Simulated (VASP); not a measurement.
# CoPtO₂: Hubbard U by linear response

CoPtO₂, R-3m (no. 166), 16 atoms in the cell. PBE, linear-response Hubbard U; PAW potentials Co, Pt, O (PBE set).

Shifted element: Co; Shifted shell (l): 2; Cell repeated: 2 × 1 × 1; Shifts (eV): -0.2, 0.2; Shifts on single spins too: yes.

## Input

INCAR.step1:
```
PREC     = Accurate       # precision mode
ENCUT    = 450            # plane-wave cutoff, eV
EDIFF    = 1E-7           # SCF threshold, eV
NELM     = 200            # most SCF steps
ALGO     = Normal         # electronic algorithm
ISMEAR   = 0              # smearing method
SIGMA    = 0.05           # smearing width, eV
LREAL    = F              # projectors in reciprocal space
LASPH    = T              # aspherical terms in the spheres
LMAXMIX  = 4              # l up to which the mixer works
LORBIT   = 11             # projections on sites
LWAVE    = T              # write WAVECAR
LCHARG   = T              # write CHGCAR
GGA      = PE             # functional
ISPIN    = 2              # spin polarisation
MAGMOM   = 3 3 -3 -3 0 0 0 0 0 0 0 0 0 0 0 0 # initial moments
AMIX     = 0.2          
BMIX     = 1E-4         
AMIX_MAG = 0.8          
BMIX_MAG = 1E-4          
```

INCAR.step2, as INCAR.step1 but for:
```
- LWAVE = T
- LCHARG = T
+ LWAVE = F
+ LCHARG = F
+ LDAU = T
+ LDAUTYPE = 3
+ LDAUL = 2 -1 -1 -1
+ LDAUU = -0.2 0 0 0
+ LDAUJ = -0.2 0 0 0
+ LDAUPRINT = 1
+ ISTART = 1
+ ICHARG = 11
```

INCAR.step3, as INCAR.step2 but for:
```
- ICHARG = 11
+ ICHARG = 1
```

INCAR.step4, as INCAR.step3 but for:
```
- LDAUU = -0.2 0 0 0
- LDAUJ = -0.2 0 0 0
- ICHARG = 1
+ LDAUU = 0.2 0 0 0
+ LDAUJ = 0.2 0 0 0
+ ICHARG = 11
```

INCAR.step5, as INCAR.step4 but for:
```
- ICHARG = 11
+ ICHARG = 1
```

INCAR.step6, as INCAR.step5 but for:
```
- LDAUU = 0.2 0 0 0
- LDAUJ = 0.2 0 0 0
- ICHARG = 1
+ LDAUU = -0.2 0 0 0
+ LDAUJ = 0 0 0 0
+ ICHARG = 11
```

INCAR.step7, as INCAR.step6 but for:
```
- ICHARG = 11
+ ICHARG = 1
```

INCAR.step8, as INCAR.step7 but for:
```
- LDAUU = -0.2 0 0 0
- ICHARG = 1
+ LDAUU = 0.2 0 0 0
+ ICHARG = 11
```

INCAR.step9, as INCAR.step8 but for:
```
- ICHARG = 11
+ ICHARG = 1
```

INCAR.step10, as INCAR.step9 but for:
```
- LDAUU = 0.2 0 0 0
- LDAUJ = 0 0 0 0
- ICHARG = 1
+ LDAUU = 0 0 0 0
+ LDAUJ = -0.2 0 0 0
+ ICHARG = 11
```

INCAR.step11, as INCAR.step10 but for:
```
- ICHARG = 11
+ ICHARG = 1
```

INCAR.step12, as INCAR.step11 but for:
```
- LDAUJ = -0.2 0 0 0
- ICHARG = 1
+ LDAUJ = 0.2 0 0 0
+ ICHARG = 11
```

INCAR.step13, as INCAR.step12 but for:
```
- ICHARG = 11
+ ICHARG = 1
```

KPOINTS:
```
k-points
0
Gamma
  3 4 3
```

POSCAR:
```
CoPtO2
1.0
   -5.6490796692      0.0000000000      0.0000000000
    0.0000000000     -4.8922465014      0.0000000000
    1.4122699173      0.8153744169      5.9393891094
Co Co Pt O
1 3 4 8
Direct
    0.1250000000      0.7500000000      0.5000000000
    0.6250000000      0.7500000000      0.5000000000
    0.3750000000      0.2500000000      0.5000000000
    0.8750000000      0.2500000000      0.5000000000
    0.2500000000      0.5000000000      0.0000000000
    0.7500000000      0.5000000000      0.0000000000
    0.0000000000      0.0000000000      0.0000000000
    0.5000000000      0.0000000000      0.0000000000
    0.3341830225      0.5561220150      0.3367320900
    0.8341830225      0.5561220150      0.3367320900
    0.0841830225      0.0561220150      0.3367320900
    0.5841830225      0.0561220150      0.3367320900
    0.4158169775      0.9438779850      0.6632679100
    0.9158169775      0.9438779850      0.6632679100
    0.1658169775      0.4438779850      0.6632679100
    0.6658169775      0.4438779850      0.6632679100
```

Commands (each step's output is kept before the next begins):
```
cat potpaw_PBE.64/Co/POTCAR potpaw_PBE.64/Co/POTCAR potpaw_PBE.64/Pt/POTCAR potpaw_PBE.64/O/POTCAR > POTCAR
cp INCAR.step1 INCAR
mpirun -np 4 vasp_std > vasp.out
cp CHGCAR CHGCAR.0
cp WAVECAR WAVECAR.0
cp INCAR.step2 INCAR
mpirun -np 4 vasp_std > vasp.out
cp CHGCAR.0 CHGCAR
cp WAVECAR.0 WAVECAR
cp INCAR.step3 INCAR
mpirun -np 4 vasp_std > vasp.out
cp CHGCAR.0 CHGCAR
cp WAVECAR.0 WAVECAR
cp INCAR.step4 INCAR
mpirun -np 4 vasp_std > vasp.out
cp CHGCAR.0 CHGCAR
cp WAVECAR.0 WAVECAR
cp INCAR.step5 INCAR
mpirun -np 4 vasp_std > vasp.out
cp CHGCAR.0 CHGCAR
cp WAVECAR.0 WAVECAR
cp INCAR.step6 INCAR
mpirun -np 4 vasp_std > vasp.out
cp CHGCAR.0 CHGCAR
cp WAVECAR.0 WAVECAR
cp INCAR.step7 INCAR
mpirun -np 4 vasp_std > vasp.out
cp CHGCAR.0 CHGCAR
cp WAVECAR.0 WAVECAR
cp INCAR.step8 INCAR
mpirun -np 4 vasp_std > vasp.out
cp CHGCAR.0 CHGCAR
cp WAVECAR.0 WAVECAR
cp INCAR.step9 INCAR
mpirun -np 4 vasp_std > vasp.out
cp CHGCAR.0 CHGCAR
cp WAVECAR.0 WAVECAR
cp INCAR.step10 INCAR
mpirun -np 4 vasp_std > vasp.out
cp CHGCAR.0 CHGCAR
cp WAVECAR.0 WAVECAR
cp INCAR.step11 INCAR
mpirun -np 4 vasp_std > vasp.out
cp CHGCAR.0 CHGCAR
cp WAVECAR.0 WAVECAR
cp INCAR.step12 INCAR
mpirun -np 4 vasp_std > vasp.out
cp CHGCAR.0 CHGCAR
cp WAVECAR.0 WAVECAR
cp INCAR.step13 INCAR
mpirun -np 4 vasp_std > vasp.out
```

## Result

- U (eV): 5.1
- U from spin-resolved response (eV): 5.3
- J from spin-resolved response (eV): 0.7
- Bare response (electrons/eV): 0.547
- Relaxed response (electrons/eV): 0.145

Electrons in the shifted shell, density kept fixed:

| Shift (eV) | Electrons |
|---|---|
| -0.20 | 7.254 |
| 0.00 | 7.363 |
| 0.20 | 7.473 |

Electrons in the shifted shell, density relaxed:

| Shift (eV) | Electrons |
|---|---|
| -0.20 | 7.334 |
| 0.00 | 7.363 |
| 0.20 | 7.392 |

Limits: The slopes are limited by the printed digits (0.001 electrons) and by how far each density was converged; images of the shifted atom lie 4.9 Å apart, and larger cells weren't run; the unshifted state keeps only 0.00 muB on the site, so this U belongs to a low-moment state; the unshifted state has no gap; one step of the last printed digit moves U by about 0.1 eV.

VASP 6.6.1 took 928 s on 4 cores (Intel Xeon Platinum 8259CL @ 2.50GHz (Skylake/Cascade Lake)), a shared host.
